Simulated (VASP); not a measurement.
# BiAu2 (Fd-3m) in VASP: a series of runs, part 2 of 2

VASP 6.6.1.

**4. Single point, PBEsol**

This run uses another cell than the first one, of 20.89 Å³/atom.

INCAR

```
PREC = Accurate
ENCUT = 520
EDIFF = 1E-7
ISMEAR = 0
SIGMA = 0.1
LREAL = False
LASPH = True
NELM = 80
ALGO = Fast
ISIF = 2
LWAVE = False
LCHARG = False
GGA = PS
NBANDS = 46
```

KPOINTS

```
Automatic mesh
0
Gamma
  8 8 8
```

POSCAR

```
BiAu2
1.0
    0.0000000000      3.9722174803      3.9722174803
    3.9722174803      0.0000000000      3.9722174803
    3.9722174803      3.9722174803      0.0000000000
Bi Au
2 4
Direct
    0.5000000000      0.5000000000      0.5000000000
    0.7500000000      0.7500000000      0.7500000000
    0.1250000000      0.1250000000      0.1250000000
    0.6250000000      0.1250000000      0.1250000000
    0.1250000000      0.1250000000      0.6250000000
    0.1250000000      0.6250000000      0.1250000000
```

Potentials or basis: VASP PAW PBE potentials, release 64 (Bi_d, Au).

Launch:

```console
cat potpaw_PBE.64/Bi_d/POTCAR potpaw_PBE.64/Au/POTCAR > POTCAR
mpirun -np 1 vasp_std > vasp.out
```

OUTCAR:

```text
PREC = Accurate
   ENCUT = 520
   EDIFF = 1E-7
   ISMEAR = 0
   LREAL = False
   LASPH = True
   NELM = 80
   ISIF = 2
   GGA = PS

 ion  position               nearest neighbor table
   1  0.500  0.500  0.500-   3 3.29   5 3.29   3 3.29   5 3.29   4 3.29   6 3.29   4 3.29   6 3.29
                             6 3.29   3 3.29   5 3.29   4 3.29   2 3.44   2 3.44   2 3.44   2 3.44
   2  0.750  0.750  0.750-   4 3.29   6 3.29   4 3.29   6 3.29   3 3.29   5 3.29   3 3.29   5 3.29
                             3 3.29   5 3.29   4 3.29   6 3.29   1 3.44   1 3.44   1 3.44   1 3.44
   3  0.125  0.125  0.125-   4 2.81   5 2.81   6 2.81   5 2.81   6 2.81   4 2.81   1 3.29   2 3.29
                             1 3.29   2 3.29   1 3.29   2 3.29
   4  0.625  0.125  0.125-   3 2.81   5 2.81   6 2.81   3 2.81   5 2.81   6 2.81   2 3.29   2 3.29
                             1 3.29   1 3.29   2 3.29   1 3.29
   5  0.125  0.125  0.625-   3 2.81   3 2.81   4 2.81   6 2.81   6 2.81   4 2.81   1 3.29   2 3.29
                             1 3.29   2 3.29   1 3.29   2 3.29
   6  0.125  0.625  0.125-   3 2.81   5 2.81   3 2.81   4 2.81   5 2.81   4 2.81   2 3.29   2 3.29
                             1 3.29   1 3.29   1 3.29   2 3.29

  LATTYP: Found a face centered cubic cell.
 ALAT       =     7.9444349606

  Lattice vectors:

 A1 = (   0.0000000000,   3.9722174803,   3.9722174803)
[... 198 lines left out ...]
      1     -13.9614      2.00000
      2     -13.9614      2.00000
      3     -13.9614      2.00000
      4     -13.9429      2.00000
      5     -13.9429      2.00000
      6     -13.8719      2.00000
[... 1165 lines left out ...]
     45      15.1706      0.00000
     46      16.2669      0.00000

 [... further k-points ...]

------------------------ aborting loop because EDIFF is reached ----------------------------------------

  FORCE on cell =-STRESS in cart. coord.  units (eV):
  Direction    XX          YY          ZZ          XY          YZ          ZX
  --------------------------------------------------------------------------------------
  -------------------------------------------------------------------------------------
  Total       -0.1651727     -0.1651727     -0.1651727      0.0000000      0.0000000     -0.0000000
  in kB       -2.1111539     -2.1111539     -2.1111539      0.0000000      0.0000000     -0.0000000
  external PRESSURE =      -2.1111539 kB  Pullay stress =       0.0000000 kB

 VOLUME and BASIS-vectors are now :
 -----------------------------------------------------------------------------
  energy-cutoff  :      520.00
  volume of cell :      125.35
      direct lattice vectors                 reciprocal lattice vectors
     0.000000000  3.972217480  3.972217480    -0.125874276  0.125874276  0.125874276
     3.972217480  0.000000000  3.972217480     0.125874276 -0.125874276  0.125874276
     3.972217480  3.972217480  0.000000000     0.125874276  0.125874276 -0.125874276

 POSITION                                       TOTAL-FORCE (eV/Angst)
 -----------------------------------------------------------------------------------
      3.97222      3.97222      3.97222         0.000000      0.000000      0.000000
      5.95833      5.95833      5.95833        -0.000000     -0.000000     -0.000000
      0.99305      0.99305      0.99305         0.000000     -0.000000      0.000000
      0.99305      2.97916      2.97916        -0.000000     -0.000000      0.000000
      2.97916      2.97916      0.99305        -0.000000     -0.000000      0.000000
      2.97916      0.99305      2.97916         0.000000     -0.000000      0.000000
 -----------------------------------------------------------------------------------
    total drift:                               -0.000000     -0.000000      0.000000

  FREE ENERGIE OF THE ION-ELECTRON SYSTEM (eV)
  ---------------------------------------------------
  free  energy   TOTEN  =       -24.6890971127 eV

  energy  without entropy=      -24.6786390656  energy(sigma->0) =      -24.68386809
```

OSZICAR:

```text
N       E                     dE             d eps       ncg     rms          rms(c)
DAV:   1     0.799372797178E+03    0.79937E+03   -0.36734E+04  2682   0.188E+03
DAV:   2     0.647224628811E+02   -0.73465E+03   -0.70824E+03  2708   0.516E+02
DAV:   3    -0.222228906422E+02   -0.86945E+02   -0.83029E+02  2956   0.169E+02
DAV:   4    -0.260600874467E+02   -0.38372E+01   -0.37981E+01  3018   0.358E+01
DAV:   5    -0.262114032661E+02   -0.15132E+00   -0.15128E+00  3564   0.749E+00    0.154E+01
RMM:   6    -0.248115986548E+02    0.13998E+01   -0.45509E+00  2799   0.920E+00    0.104E+01
RMM:   7    -0.247073208206E+02    0.10428E+00   -0.28804E-01  3336   0.295E+00    0.550E+00
RMM:   8    -0.246898502775E+02    0.17471E-01   -0.10746E-01  3350   0.171E+00    0.474E-01
RMM:   9    -0.246887639293E+02    0.10863E-02   -0.25007E-02  3826   0.117E+00    0.148E-01
RMM:  10    -0.246890510325E+02   -0.28710E-03   -0.59043E-03  4099   0.403E-01    0.951E-02
RMM:  11    -0.246890969300E+02   -0.45897E-04   -0.71646E-04  4455   0.152E-01    0.502E-02
RMM:  12    -0.246890956393E+02    0.12907E-05   -0.73349E-05  3736   0.513E-02    0.991E-03
RMM:  13    -0.246890974443E+02   -0.18051E-05   -0.21720E-05  4560   0.238E-02    0.541E-03
RMM:  14    -0.246890971342E+02    0.31013E-06   -0.23273E-06  3467   0.825E-03    0.163E-03
RMM:  15    -0.246890971127E+02    0.21522E-07   -0.52251E-07  2644   0.360E-03
   1 F= -.24689097E+02 E0= -.24683868E+02  d E =-.104580E-01
```

It took 1.8 min on 1 thread of Intel Xeon 6975P-C (Granite Rapids), shared host; peak memory 0.33 GiB.

Results:

| Item | Value |
| --- | --- |
| Free energy | -24.6891 eV |
| Pressure | -0.2 GPa |
| Band gap on the k mesh | zero (bands 37 and 38 overlap by 2.10 eV) |

Caveat: the PAW data sets were made with another functional, which shifts forces and pressure a little; spin-orbit coupling is left out, which moves the levels of the heavy elements.

**5. Single point, PBEsol (21.52 Å³/atom)**

This run uses another cell than the first one, of 21.52 Å³/atom.

INCAR

```
SYSTEM = BiAu2
PREC = Accurate ; ENCUT = 520
EDIFF = 1E-7 ; ISMEAR = 0
SIGMA = 0.1 ; LREAL = .False.
LASPH = .True. ; NELM = 100
ALGO = Fast ; ISIF = 2
LWAVE = .False. ; LCHARG = .False.
GGA = PS ; NBANDS = 46
```

KPOINTS

```
regular mesh
0
Gamma
  8 8 8
  0 0 0
```

Changes to POSCAR since step 4:

```diff
@@ -2,5 +2,5 @@
 1.0
-    0.0000000000      3.9722174803      3.9722174803
-    3.9722174803      0.0000000000      3.9722174803
-    3.9722174803      3.9722174803      0.0000000000
+    0.0000000000      4.0115489242      4.0115489242
+    4.0115489242      0.0000000000      4.0115489242
+    4.0115489242      4.0115489242      0.0000000000
 Bi Au
```

Launch:

```console
cat potpaw_PBE.64/Bi_d/POTCAR potpaw_PBE.64/Au/POTCAR > POTCAR
mpirun -np 1 vasp_std > vasp.out
```

Wall time 1.8 min (1 thread of Intel Xeon 6975P-C (Granite Rapids), shared host); peak memory 0.33 GiB.

The run converged. Its results:

```
Free energy            : -24.6465 eV
Pressure               : -3.5 GPa
Band gap on the k mesh : zero (bands 37 and 38 overlap by 2.02 eV)
```

Levels at points of the mesh, in eV from the Fermi level:
| k point | band 35 | band 36 | band 37 | band 38 | band 39 | band 40 |
| --- | --- | --- | --- | --- | --- | --- |
| (0.00, 0.00, 0.00) | -1.60 | -1.60 | 0.04 | 0.04 | 0.04 | 0.23 |
| (0.50, 0.00, 0.00) | -1.85 | -1.60 | 0.36 | 0.63 | 0.63 | 2.17 |
| (0.50, 0.50, 0.00) | -1.41 | -1.41 | 1.26 | 1.26 | 2.94 | 2.94 |

Caveat: the cell stands under tension; the PAW data sets were made with another functional, which shifts forces and pressure a little; spin-orbit coupling is left out, which moves the levels of the heavy elements.

**6. Single point, PBEsol (22.15 Å³/atom)**

This run uses another cell than the first one, of 22.15 Å³/atom.

INCAR

```
SYSTEM = BiAu2
PREC = Accurate
ENCUT = 520
EDIFF = 1E-6
ISMEAR = 0
SIGMA = 0.1
LREAL = .False.
LASPH = .True.
NELM = 60
ALGO = Fast
ISIF = 2
LWAVE = .False.
LCHARG = .False.
GGA = PS
NBANDS = 46
```

KPOINTS is that of step 5.

Changes to POSCAR since step 5:

```diff
@@ -2,5 +2,5 @@
 1.0
-    0.0000000000      4.0115489242      4.0115489242
-    4.0115489242      0.0000000000      4.0115489242
-    4.0115489242      4.0115489242      0.0000000000
+    0.0000000000      4.0501238764      4.0501238764
+    4.0501238764      0.0000000000      4.0501238764
+    4.0501238764      4.0501238764      0.0000000000
 Bi Au
```

Potentials or basis: VASP PAW PBE potentials, release 64 (Bi_d, Au).

Launch:

```console
cat potpaw_PBE.64/Bi_d/POTCAR potpaw_PBE.64/Au/POTCAR > POTCAR
mpirun -np 1 vasp_std > vasp.out
```

Run time: 2 min. Hardware: 1 thread of Intel Xeon 6975P-C (Granite Rapids), shared host; peak memory 0.39 GiB.

Results (log left out):

| Quantity | Value |
| --- | --- |
| Free energy | -24.5328 eV |
| Pressure | -6.3 GPa |
| Band gap on the k mesh | zero (bands 37 and 38 overlap by 1.95 eV) |

Levels at points of the mesh, in eV from the Fermi level:
```tsv
k point	band 35	band 36	band 37	band 38	band 39	band 40
(0.00, 0.00, 0.00)	-1.61	-1.61	0.01	0.01	0.01	0.30
(0.50, 0.00, 0.00)	-1.80	-1.61	0.35	0.59	0.59	2.09
(0.50, 0.50, 0.00)	-1.40	-1.40	1.22	1.22	2.83	2.83
```

Caveat: the cell stands under tension; the PAW data sets were made with another functional, which shifts forces and pressure a little; spin-orbit coupling is left out, which moves the levels of the heavy elements.

**7. Summary**

```tsv
cell	further INCAR settings	gap on the mesh (eV)	pressure (GPa)
a = 5.503 Å, angles 60.0°, 6 atoms	ALGO = Fast; EDIFF = 1e-07; NBANDS = 46	none	8.7
a = 5.561 Å, angles 60.0°, 6 atoms	ALGO = Fast; EDIFF = 1e-07; NBANDS = 46	none	3.8
a = 5.618 Å, angles 60.0°, 6 atoms	ALGO = Fast; EDIFF = 1e-07; NBANDS = 46	none	-0.2
a = 5.673 Å, angles 60.0°, 6 atoms	ALGO = Fast; EDIFF = 1e-07; NBANDS = 46	none	-3.5
a = 5.728 Å, angles 60.0°, 6 atoms	ALGO = Fast; EDIFF = 1e-06; NBANDS = 46	none	-6.3
```

Alike in all rows: task single point; level PBEsol; potentials or basis VASP PAW PBE potentials, release 64 (Bi_d, Au); no spin polarisation; k mesh 8 × 8 × 8; cutoff (eV) 520; smearing gaussian 0.1 eV.

Caveats: the PAW data sets were made with another functional, which shifts forces and pressure a little; spin-orbit coupling is left out, which moves the levels of the heavy elements; the cell stands under pressure (at least some runs); the cell stands under tension (at least some runs).

Absolute energies hang on the potentials; compare differences alone.
